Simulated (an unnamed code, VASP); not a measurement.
# Al31O46 (amorphous Al2O3) in two plane-wave programs

Wanted: the spread between two codes on one cell, functional and k mesh. Of the first pair: The structure shown is the start of the unnamed-code relaxation below; VASP solves that cell, so the two are compared at the walk's first step.

Main program and level: unnamed code; plane waves, with VASP 6.6.1 beside it; PBE.

### 1. The starting structure

The cell holds 154 atoms: 62 Al and 92 O. Its edges and angles: a = 12.482 Å, b = 12.482 Å, c = 12.482 Å, α = 90.0°, β = 90.0°, γ = 90.0°. It derives from Al2O3 (amorphous Al2O3). As first built, before any earlier steps moved the atoms or strained the cell (in the runner's words): 155 atoms (62 Al, 93 O) placed at random at 2.7 g/cm^3, melted at 5000 K for 10 ps at fixed volume with the Morse and Coulomb pair potential with partial charges (Pedone, Malavasi, Menziani, Cormack and Segre, J. Phys. Chem. B 110, 11780 (2006)). Quenched from 5000 K to 300 K at 20 K/ps and fixed volume, held 5 ps, then minimised at fixed cell. Nearest the centre at fractional (0.863, 0.431, 0.719): Al49 at 1.75 Å, Al42 at 1.79 Å, Al33 at 1.89 Å, O94 at 2.44 Å, O67 at 2.45 Å, O137 at 2.77 Å, O149 at 2.82 Å, O153 at 3.05 Å.

### 2. The unnamed code: relaxation, PBE

The unnamed code runs on its default PAW (the set named soft_2) files.

The two programs are compared at the cell with which this relaxation starts, whose forces are those of its first step.

Input file input.yaml:

```yaml
crystal:
  lattice:
    - [12.4819, 0.0, 0.0]
    - [0.0, 12.4819, 0.0]
    - [0.0, 0.0, 12.4819]
  atoms:
    - { symbol: Al, position: [0.30609, 0.6718, 0.01711] }
    - { symbol: Al, position: [0.85513, 0.92893, 0.46572] }
    - { symbol: Al, position: [0.19115, 0.59044, 0.81294] }
[... 1 atom line left out ...]
    - { symbol: Al, position: [0.03033, 0.75476, 0.6901] }
    - { symbol: Al, position: [0.56497, 0.34836, 0.94817] }
[... 1 atom line left out ...]
    - { symbol: Al, position: [0.05798, 0.58237, 0.48744] }
[... 3 atom lines left out ...]
    - { symbol: Al, position: [0.63069, 0.70351, 0.57716] }
[... 3 atom lines left out ...]
    - { symbol: Al, position: [0.07549, 0.31655, 0.56523] }
[... 5 atom lines left out ...]
    - { symbol: Al, position: [0.58615, 0.72809, 0.7855] }
[... 4 atom lines left out ...]
    - { symbol: Al, position: [0.04421, 0.16731, 0.76417] }
[... 4 atom lines left out ...]
    - { symbol: Al, position: [0.86065, 0.47585, 0.37115] }
    - { symbol: Al, position: [0.77076, 0.34197, 0.79941], spin: 0.6 }
[... 8 atom lines left out ...]
    - { symbol: Al, position: [0.98552, 0.41015, 0.78964], spin: 0.6 }
    - { symbol: Al, position: [0.84212, 0.26869, 0.48347] }
[... 1 atom line left out ...]
    - { symbol: Al, position: [0.79278, 0.11104, 0.69101] }
[... 3 atom lines left out ...]
    - { symbol: Al, position: [0.76834, 0.46574, 0.62052], spin: 0.6 }
[... 3 atom lines left out ...]
    - { symbol: Al, position: [0.85585, 0.66831, 0.52608] }
[... 2 atom lines left out ...]
    - { symbol: Al, position: [0.8179, 0.37646, 0.00652] }
[... 1 atom line left out ...]
    - { symbol: Al, position: [0.54439, 0.32963, 0.68873] }
[... 4 atom lines left out ...]
    - { symbol: O, position: [0.05405, 0.57551, 0.05965] }
[... 3 atom lines left out ...]
    - { symbol: O, position: [0.90054, 0.34607, 0.89184] }
    - { symbol: O, position: [0.72964, 0.20041, 0.79341] }
    - { symbol: O, position: [0.77132, 0.27558, 0.35514] }
[... 4 atom lines left out ...]
    - { symbol: O, position: [0.92772, 0.09079, 0.73403] }
[... 3 atom lines left out ...]
    - { symbol: O, position: [0.49535, 0.30225, 0.82488] }
[... 5 atom lines left out ...]
    - { symbol: O, position: [0.82054, 0.49283, 0.07598] }
[... 4 atom lines left out ...]
    - { symbol: O, position: [0.52433, 0.66234, 0.67001] }
    - { symbol: O, position: [0.14098, 0.73111, 0.78285] }
[... 3 atom lines left out ...]
    - { symbol: O, position: [0.67351, 0.38782, 0.69363] }
[... 5 atom lines left out ...]
    - { symbol: O, position: [0.07609, 0.44969, 0.53102] }
[... 1 atom line left out ...]
    - { symbol: O, position: [0.1822, 0.35445, 0.9684] }
[... 4 atom lines left out ...]
    - { symbol: O, position: [0.97493, 0.66002, 0.60162] }
[... 1 atom line left out ...]
    - { symbol: O, position: [0.61474, 0.63457, 0.88167] }
[... 4 atom lines left out ...]
    - { symbol: O, position: [0.98452, 0.24258, 0.47028] }
[... 3 atom lines left out ...]
    - { symbol: O, position: [0.46837, 0.43806, 0.63881] }
[... 3 atom lines left out ...]
    - { symbol: O, position: [0.92097, 0.59334, 0.42355] }
[... 6 atom lines left out ...]
    - { symbol: O, position: [0.78763, 0.18213, 0.57282] }
[... 1 atom line left out ...]
    - { symbol: O, position: [0.68969, 0.7798, 0.70197] }
[... 5 atom lines left out ...]
    - { symbol: O, position: [0.04045, 0.29902, 0.70778] }
[... 1 atom line left out ...]
    - { symbol: O, position: [0.52501, 0.22776, 0.59826] }
    - { symbol: O, position: [0.91913, 0.80013, 0.76634] }
[... 1 atom line left out ...]
    - { symbol: O, position: [0.57855, 0.42538, 0.42874] }
[... 2 atom lines left out ...]
    - { symbol: O, position: [0.1037, 0.15474, 0.89331] }
[... 3 atom lines left out ...]
    - { symbol: O, position: [0.81895, 0.41081, 0.49769] }
    - { symbol: O, position: [0.70012, 0.3813, 0.91834] }
[... 1 atom line left out ...]
    - { symbol: O, position: [0.07768, 0.50914, 0.81279] }
    - { symbol: O, position: [0.74517, 0.60198, 0.5896] }
    - { symbol: O, position: [0.32905, 0.1556, 0.93962] }
magnetization:
  spin_polarized: true
kpoints:
  mp_grid: { grid: [1, 1, 1] }
hamiltonian:
  xc: pbe
scf:
  occupations: { method: fermi_dirac, width: 0.025 }
  lower_state_search: "off"
output:
  forces: true
  eigenvalues: true
relax:
  f_tol: 0.05
  max_steps: 90
```

Started as:

```
dft run input.yaml --threads 4 --pin off --max-ram 8192MiB --backend cpu --events-out ev --progress --plain --runs-dir out
```

Numbers of over 12 decimals in the logs are rounded to 6 here.

Log:

```text
Engine: dft, aarch64-unknown-linux-gnu
Pseudopotentials: kind: paw
Pseudopotential: Al, paw, valence charge 3, recommended cutoff 420 eV (normal), Al.paw
Pseudopotential: O, paw, valence charge 6, recommended cutoff 420 eV (normal), O.paw
Functional definition: PBE
  parameter kappa = 0.804
  parameter beta = 0.066725
  exchange = pbe_x(kappa = kappa, mu = beta*pi^2/3)
  correlation = pbe_c(beta = beta)
Crystal: 154 atoms, lattice volume = 1944.653 Å³
Basis set: ecut = 420 eV, 38089 PW (Γ), exchange–correlation on 180×180×180 points (8 copies of the dense FFT grid, shifted against one another)
Bands: 524, of which v1, the nominal top of the filled ones, is band 369 counted from 1 (368 counted from 0)
Symmetry: 1 space group operations
Space group: P1 (ITA 1), of the structure as read, at distance tolerance 1.2e-4 Å
Magnetic group: BNS 1.1 (UNI 1), of the structure as read, at distance tolerance 1.2e-4 Å
k-points: 1
Non-local potential: Al, projectors of the file, l = 0: 2, l = 1: 2, l = 2: 1
Non-local potential: O, projectors of the file, l = 0: 2, l = 1: 2, l = 2: 1
PAW form: soft (Blöchl's): semilocal exchange-correlation on the pseudo side does not see the compensation charge
PAW one-centre angular grid: Al, 110 points (default); XC on 64 Gauss nodes
PAW one-centre angular grid: O, 110 points (default); XC on 64 Gauss nodes
Initial density: superposition of atomic densities (chi_scale 0.1, normalization cell, long waves kept (reshape's long-wave potential 0.21 eV rms))
Starting moments: Σ|m| = 1.8 μB on 3 of 154 sites
Initial wavefunctions: pseudopotential atomic-orbital guess
Functional: x = pbe(κ = 0.804, μ = 0.219515), c = pbe(β = 0.066725)
SCF iter   1: F=—  HF=-85819.885544 eV  |F-HF|=—  |Δ(HF+E_count)|=         —  Δρ=6.00e-2 (↑5.97e-2 ↓6.00e-2)  dr2=3.01e2  dr2_m=7.76e-2  M=0.000 μB ∫|m|=0.266 μB  β_m=0.30  ethr=3.10e-3  ⟨swp⟩=6.0  Hψ=4065  notcnv=0  defer=223
preconditioner: auto → Resta (q_TF=auto, 2.321 Å⁻¹)  ε∞=2.9  [insulator: Δε(μ)=2.386 eV  Ē_g=16.384 eV  σ=0.025 eV  W_gap=1.00  n_scr=436 (ndim 8)  ℏωp=22.9 eV  f_vac=0.028  D(μ)=0.00/eV (n_scr^D=0)  ε∞_Penn≈2.9]
spin=Collinear: Resta preconditioning applied to the charge; magnetization (m = ρ↑ − ρ↓) channel mixes plain (no charge-response kernel on spin).
SCF iter   2: F=—  HF=-85750.190765 eV  |F-HF|=—  |Δ(HF+E_count)|=    6.97e1  Δρ=2.57e-2 (↑2.56e-2 ↓2.57e-2)  dr2=6.21e1  dr2_m=3.80e-2  M=0.000 μB ∫|m|=0.238 μB  β_m=0.30  ethr=3.10e-3  ⟨swp⟩=3.0  Hψ=1957  notcnv=0  defer=300
SCF iter   3: F=—  HF=-85736.527360 eV  |F-HF|=—  |Δ(HF+E_count)|=    1.37e1  Δρ=1.56e-2 (↑1.56e-2 ↓1.56e-2)  dr2=1.04e1  dr2_m=1.85e-2  M=0.000 μB ∫|m|=0.200 μB  β_m=0.30  ethr=3.10e-3  ⟨swp⟩=2.0  Hψ=1795  notcnv=0  defer=300
SCF iter   4: F=—  HF=-85735.627761 eV  |F-HF|=—  |Δ(HF+E_count)|=   9.00e-1  Δρ=2.36e-3 (↑2.35e-3 ↓2.36e-3)  dr2=4.16e-1  dr2_m=8.69e-3  M=0.000 μB ∫|m|=0.154 μB  β_m=0.30  ethr=1.40e-3  ⟨swp⟩=4.0  Hψ=1362  notcnv=0  defer=300
SCF iter   5: F=—  HF=-85735.758859 eV  |F-HF|=—  |Δ(HF+E_count)|=   1.31e-1  Δρ=1.51e-3 (↑1.51e-3 ↓1.50e-3)  dr2=1.12e-1  dr2_m=4.58e-3  M=0.000 μB ∫|m|=0.117 μB  β_m=0.30  ethr=5.63e-5  ⟨swp⟩=4.5  Hψ=1852  notcnv=0  defer=296
SCF iter   6: F=—  HF=-85735.854253 eV  |F-HF|=—  |Δ(HF+E_count)|=   9.54e-2  Δρ=8.73e-4 (↑8.73e-4 ↓8.70e-4)  dr2=3.57e-2  dr2_m=2.47e-3  M=0.000 μB ∫|m|=0.095 μB  β_m=0.30  ethr=1.52e-5  ⟨swp⟩=3.0  Hψ=1231  notcnv=0  defer=296
Mixer restart at iter 6: flushing history
spin-set hold released at iteration 6 (site moments contracting): the magnetisation degrees of freedom join the quasi-Newton model from the next iteration; the mixer history was flushed
SCF iter   7: F=—  HF=-85735.880316 eV  |F-HF|=—  |Δ(HF+E_count)|=   2.61e-2  Δρ=6.45e-4 (↑6.44e-4 ↓6.45e-4)  dr2=2.20e-2  dr2_m=1.38e-3  M=0.000 μB ∫|m|=0.072 μB  β_m=0.65  ethr=4.83e-6  ⟨swp⟩=1.5  Hψ=1051  notcnv=0  defer=296
SCF iter   8: F=—  HF=-85735.921517 eV  |F-HF|=—  |Δ(HF+E_count)|=   4.12e-2  Δρ=1.73e-4 (↑1.70e-4 ↓1.73e-4)  dr2=2.47e-3  dr2_m=5.02e-5  M=0.000 μB ∫|m|=0.011 μB  β_m=0.63  ethr=2.98e-6  ⟨swp⟩=2.5  Hψ=1391  notcnv=0  defer=296
SCF iter   9: F=—  HF=-85735.923182 eV  |F-HF|=—  |Δ(HF+E_count)|=   1.67e-3  Δρ=7.10e-5 (↑7.10e-5 ↓6.98e-5)  dr2=4.03e-4  dr2_m=1.96e-5  M=0.000 μB ∫|m|=0.003 μB  β_m=0.75  ethr=3.34e-7  ⟨swp⟩=2.0  Hψ=1483  notcnv=0  defer=296
SCF iter  10: F=—  HF=-85735.923564 eV  |F-HF|=—  |Δ(HF+E_count)|=   3.82e-4  Δρ=3.06e-5 (↑3.06e-5 ↓3.01e-5)  dr2=5.03e-5  dr2_m=5.31e-7  M=0.000 μB ∫|m|=0.001 μB  β_m=0.68  ethr=5.46e-8  ⟨swp⟩=2.0  Hψ=1350  notcnv=0  defer=296
SCF iter  11: F=-85735.923589 eV  HF=-85735.923583 eV  |F-HF|=5.90e-6  |Δ(HF+E_count)|=   1.91e-5  Δρ=8.23e-6 (↑8.21e-6 ↓8.23e-6)  dr2=4.88e-6  dr2_m=2.86e-7  M=0.000 μB ∫|m|=0.001 μB  ethr=6.82e-9  ⟨swp⟩=16.0  Hψ=6351  notcnv=0
[...]
- { symbol: Al, position: [8.072348306951369e-5, 0.688561, 0.107122] }
    - { symbol: Al, position: [0.792687, 0.467228, 0.633979] }
    - { symbol: Al, position: [0.670205, 0.820359, 0.412155] }
    - { symbol: Al, position: [0.188940, 0.644060, 0.258708] }
    - { symbol: Al, position: [0.648391, 0.083762, 0.849300] }
    - { symbol: Al, position: [0.857004, 0.667744, 0.525883] }
    - { symbol: Al, position: [0.996347, 1.001037, 0.624712] }
    - { symbol: Al, position: [0.605919, 0.778580, 0.171565] }
    - { symbol: Al, position: [0.814463, 0.378540, 0.0049787] }
    - { symbol: Al, position: [0.072214, 0.035421, 0.961621] }
    - { symbol: Al, position: [0.552119, 0.331545, 0.689821] }
    - { symbol: Al, position: [0.416767, 0.568997, 0.661990] }
    - { symbol: Al, position: [0.069461, 0.861777, 0.293654] }
    - { symbol: Al, position: [0.243596, 0.324785, 0.185978] }
    - { symbol: Al, position: [0.490188, 0.836645, 0.985915] }
    - { symbol: O, position: [0.049712, 0.572451, 0.058919] }
    - { symbol: O, position: [0.120376, 0.554783, 0.344214] }
    - { symbol: O, position: [0.558929, 0.974619, 0.251443] }
    - { symbol: O, position: [0.446138, 0.954529, 0.641884] }
    - { symbol: O, position: [0.890031, 0.356221, 0.878109] }
    - { symbol: O, position: [0.724907, 0.193235, 0.792310] }
    - { symbol: O, position: [0.772442, 0.277362, 0.355787] }
    - { symbol: O, position: [0.573658, 0.827294, 0.515723] }
    - { symbol: O, position: [0.325828, 0.788784, 0.548827] }
    - { symbol: O, position: [0.383932, 0.561792, 0.516292] }
    - { symbol: O, position: [0.292188, 0.633777, 0.154075] }
    - { symbol: O, position: [0.926407, 0.090691, 0.736075] }
    - { symbol: O, position: [0.800905, 0.263249, 0.094255] }
    - { symbol: O, position: [0.645598, 0.645109, 0.122444] }
    - { symbol: O, position: [0.710494, -0.000451135, 0.751216] }
    - { symbol: O, position: [0.496987, 0.301688, 0.824473] }
    - { symbol: O, position: [0.238651, 0.567561, 0.946705] }
    - { symbol: O, position: [0.807738, 0.887005, 0.901466] }
    - { symbol: O, position: [0.107362, 0.087518, 0.669954] }
    - { symbol: O, position: [0.303851, 0.583187, 0.734224] }
    - { symbol: O, position: [0.400427, 0.925061, 0.400722] }
    - { symbol: O, position: [0.817415, 0.494963, 0.073167] }
    - { symbol: O, position: [0.068744, 0.974259, 0.205204] }
    - { symbol: O, position: [0.870717, 0.689083, 0.180453] }
[...]
- { symbol: O, position: [0.451735, 0.695625, 0.017775] }
    - { symbol: O, position: [0.305492, 0.675492, 0.342788] }
    - { symbol: O, position: [0.824858, 0.409592, 0.502638] }
    - { symbol: O, position: [0.694254, 0.374165, 0.922407] }
    - { symbol: O, position: [0.605213, 0.356968, 0.223793] }
    - { symbol: O, position: [0.071558, 0.512236, 0.800963] }
    - { symbol: O, position: [0.750108, 0.599780, 0.593058] }
    - { symbol: O, position: [0.328455, 0.156634, 0.936683] }
```

Wall time 10 min (4 threads of Arm Neoverse V2, shared host); peak memory 4.8 GiB.

The column dr2 measures how far the density is from self-consistency, as an energy; F and HF (Harris–Foulkes) agree once it is small.

### 3. VASP: single point, PBE, start cell, pair 1

The same cell, functional, mesh and smearing now go to VASP, with its own data sets.

Lines of VASP's logs that name or quote its potential files are left out.

Input file INCAR:

```
SYSTEM = Al31O46
PREC = Accurate
ENCUT = 520
EDIFF = 1E-06
NELM = 200
ISMEAR = -1
SIGMA = 0.025
LREAL = Auto
ALGO = Normal
GGA = PE
NBANDS = 476
ISPIN = 2
MAGMOM = 0 0 0 0 -0 0 0 -0 0 -0 -0 0 0 0 0 0 -0 0 -0 0 -0 0 0 0 0 0 0 -0 -0 -0 0 -0 -0 0 -0 0 0 -0 0 0 -0 0 0 0 0 0 -0 -0 0 0 0 -0 -0 -0 0 -0 -0 -0 -0 0 -0 0 0 0 0 0 -0 0 -0 0 -0 -0 -0 -0 0 -0 0 -0 0 -0 -0 0 -0 -0 -0 -0 0 0 0 0 -0 -0 -0 -0 -0 0 0 0 0 0 -0 0 -0 -0 -0 -0 0 0 -0 -0 0 -0 0 -0 0 0 0 -0 -0 -0 0 0 -0 -0 -0 -0 -0 -0 -0 -0 -0 -0 -0 -0 0 -0 -0 0 -0 -0 0 -0 -0 -0 -0 -0 -0 -0 0 0 0 0 0 -0
LORBIT = 11
LWAVE = .FALSE.
LCHARG = .FALSE.
ISIF = 2
LASPH = .TRUE.
GGA_COMPAT = .FALSE.
```

Input file POSCAR:

```
Al31O46
1.0
   12.4819000000      0.0000000000      0.0000000000
    0.0000000000     12.4819000000      0.0000000000
    0.0000000000      0.0000000000     12.4819000000
Al O
62 92
Direct
    0.3060912201      0.6717967617      0.0171127793
    0.8551262228      0.9289290893      0.4657223660
    0.1911487834      0.5904389556      0.8129371330
[... 1 atom line left out ...]
    0.0303319206      0.7547568880      0.6901032695
    0.5649700767      0.3483604259      0.9481729544
[... 1 atom line left out ...]
    0.0579799550      0.5823712736      0.4874418157
[... 3 atom lines left out ...]
    0.6306892380      0.7035066777      0.5771637331
[... 3 atom lines left out ...]
    0.0754933143      0.3165463591      0.5652264479
[... 5 atom lines left out ...]
    0.5861527492      0.7280862689      0.7854974002
[... 4 atom lines left out ...]
    0.0442080132      0.1673062595      0.7641705189
[... 4 atom lines left out ...]
    0.8606462157      0.4758490294      0.3711534302
    0.7707560548      0.3419671685      0.7994135508
[... 8 atom lines left out ...]
    0.9855230374      0.4101539029      0.7896393978
    0.8421233947      0.2686930676      0.4834680618
[... 1 atom line left out ...]
    0.7927799454      0.1110407871      0.6910085804
[... 3 atom lines left out ...]
    0.7683365513      0.4657383892      0.6205225166
[... 3 atom lines left out ...]
    0.8558472668      0.6683117154      0.5260817664
[... 2 atom lines left out ...]
    0.8178963139      0.3764571099      0.0065214430
[... 1 atom line left out ...]
    0.5443882742      0.3296293032      0.6887332858
[... 4 atom lines left out ...]
    0.0540462590      0.5755133433      0.0596463679
[... 3 atom lines left out ...]
    0.9005359761      0.3460691081      0.8918433892
    0.7296405195      0.2004101940      0.7934128618
    0.7713168668      0.2755830442      0.3551382402
[... 4 atom lines left out ...]
    0.9277193376      0.0907874602      0.7340308767
[... 3 atom lines left out ...]
    0.4953492657      0.3022536633      0.8248824298
[... 5 atom lines left out ...]
    0.8205401421      0.4928336231      0.0759820220
[... 4 atom lines left out ...]
    0.5243272258      0.6623430728      0.6700101747
    0.1409801392      0.7311066424      0.7828535720
[... 3 atom lines left out ...]
    0.6735112443      0.3878175598      0.6936283739
[... 5 atom lines left out ...]
    0.0760861728      0.4496911528      0.5310169125
[... 1 atom line left out ...]
    0.1821998253      0.3544492425      0.9684022465
[... 4 atom lines left out ...]
    0.9749317011      0.6600197085      0.6016231503
[... 1 atom line left out ...]
    0.6147381408      0.6345668528      0.8816686562
[... 4 atom lines left out ...]
    0.9845215873      0.2425832606      0.4702809668
[... 3 atom lines left out ...]
    0.4683661942      0.4380583084      0.6388130012
[... 3 atom lines left out ...]
    0.9209735697      0.5933391551      0.4235492994
[... 6 atom lines left out ...]
    0.7876284860      0.1821277209      0.5728214455
[... 1 atom line left out ...]
    0.6896866663      0.7798011521      0.7019684503
[... 5 atom lines left out ...]
    0.0404505724      0.2990169766      0.7077768609
[... 1 atom line left out ...]
    0.5250082119      0.2277617991      0.5982582780
    0.9191309015      0.8001265833      0.7663416627
[... 1 atom line left out ...]
    0.5785497400      0.4253839560      0.4287408167
[... 2 atom lines left out ...]
    0.1037021607      0.1547360578      0.8933095122
[... 3 atom lines left out ...]
    0.8189538452      0.4108108541      0.4976886532
    0.7001177705      0.3812961168      0.9183377531
[... 1 atom line left out ...]
    0.0776804813      0.5091372307      0.8127929242
    0.7451670018      0.6019836724      0.5895977375
    0.3290524680      0.1556013107      0.9396165648
```

Input file KPOINTS:

```
Automatic mesh
0
Gamma
1 1 1
0 0 0
```

PAW data sets: Al and O (PBE family, release 64).

Started as:

```
export OMP_NUM_THREADS=3
mpirun -np 1 vasp_gam
```

Log:

```text
[banner, memory and clock lines left out]
running    1 mpi-ranks, on    1 nodes
[...]
Offloading initialized ...    1 GPUs detected
[...]
LDA part: xc-table for (Slater+PW92), standard interpolation
 POSCAR, INCAR and KPOINTS ok, starting setup
[...]
entering main loop
       N       E                     dE             d eps       ncg     rms          rms(c)
DAV:   1     0.633202799426E+04    0.63320E+04   -0.42233E+05  1928   0.150E+03
DAV:   2    -0.682310288443E+03   -0.70143E+04   -0.67699E+04  2368   0.354E+02
DAV:   3    -0.128608034278E+04   -0.60377E+03   -0.59938E+03  2240   0.110E+02
DAV:   4    -0.129814896357E+04   -0.12069E+02   -0.12017E+02  2240   0.170E+01
[...]
DAV:  17    -0.112645739112E+04    0.11577E-05   -0.53731E-05  2344   0.172E-02    0.135E-02
DAV:  18    -0.112645738971E+04    0.14079E-05   -0.25434E-05  2240   0.101E-02    0.699E-03
DAV:  19    -0.112645738933E+04    0.37560E-06   -0.32178E-06  1808   0.446E-03
   1 F= -.11264574E+04 E0= -.11264574E+04  d E =-.191814E-11  mag=    -0.0000
```

Parts of OUTCAR (step 3):

```text
  Total      -35.2568725    -23.0767208    -18.7358927      2.2123660     -8.3258703    -13.5304292
[...]
15        0.341   0.424   0.000   0.765
   16        0.332   0.409   0.000   0.741
   17        0.342   0.419   0.000   0.761
   18        0.342   0.418   0.000   0.760
   19        0.317   0.387   0.000   0.703
   20        0.304   0.362   0.000   0.666
   21        0.337   0.406   0.000   0.743
   22        0.344   0.433   0.000   0.778
   23        0.342   0.417   0.000   0.759
   24        0.345   0.429   0.000   0.774
   25        0.330   0.399   0.000   0.729
   26        0.303   0.381   0.000   0.684
   27        0.346   0.435   0.000   0.781
   28        0.341   0.424   0.000   0.765
[...]
--------------------------------------------------
tot        163.159 357.528   0.000 520.687

 magnetization (x)
# of ion       s       p       d       tot
------------------------------------------
    1        0.000  -0.000   0.000   0.000
    2       -0.000  -0.000   0.000  -0.000
    3       -0.000  -0.000   0.000  -0.000
    4       -0.000  -0.000   0.000  -0.000
    5       -0.000  -0.000   0.000  -0.000
    6        0.000   0.000   0.000   0.000
    7       -0.000  -0.000   0.000  -0.000
    8       -0.000  -0.000   0.000  -0.000
    9        0.000  -0.000   0.000   0.000
   10       -0.000  -0.000   0.000  -0.000
   11        0.000   0.000   0.000   0.000
   12       -0.000  -0.000   0.000  -0.000
   13        0.000  -0.000   0.000   0.000
[...]
--------------------------------------------------
tot          0.000   0.000   0.000   0.000

[... 2 further parts left out ...]
[key lines of the parts left out:]
E-fermi :   4.7881
```

The run ends at a pressure of -2.12 GPa, with forces up to 1.3 eV/Å.

[end of part 1 of 2]

[Lines on the potential files, build, host, timing and source positions are cut from VASP's logs without a mark.]

[Logs are printed without paths, hosts, clocks, repeated set-up lines and the standing remarks that a program may print on its own settings, such as how far it seeks lower states.]

[Hosts, paths, dates, database ids (printed as entryN), source tags and the programs' standing remarks are cut or masked in the printed files.]

[VASP runs that did not converge can be left out without a line of their own.]
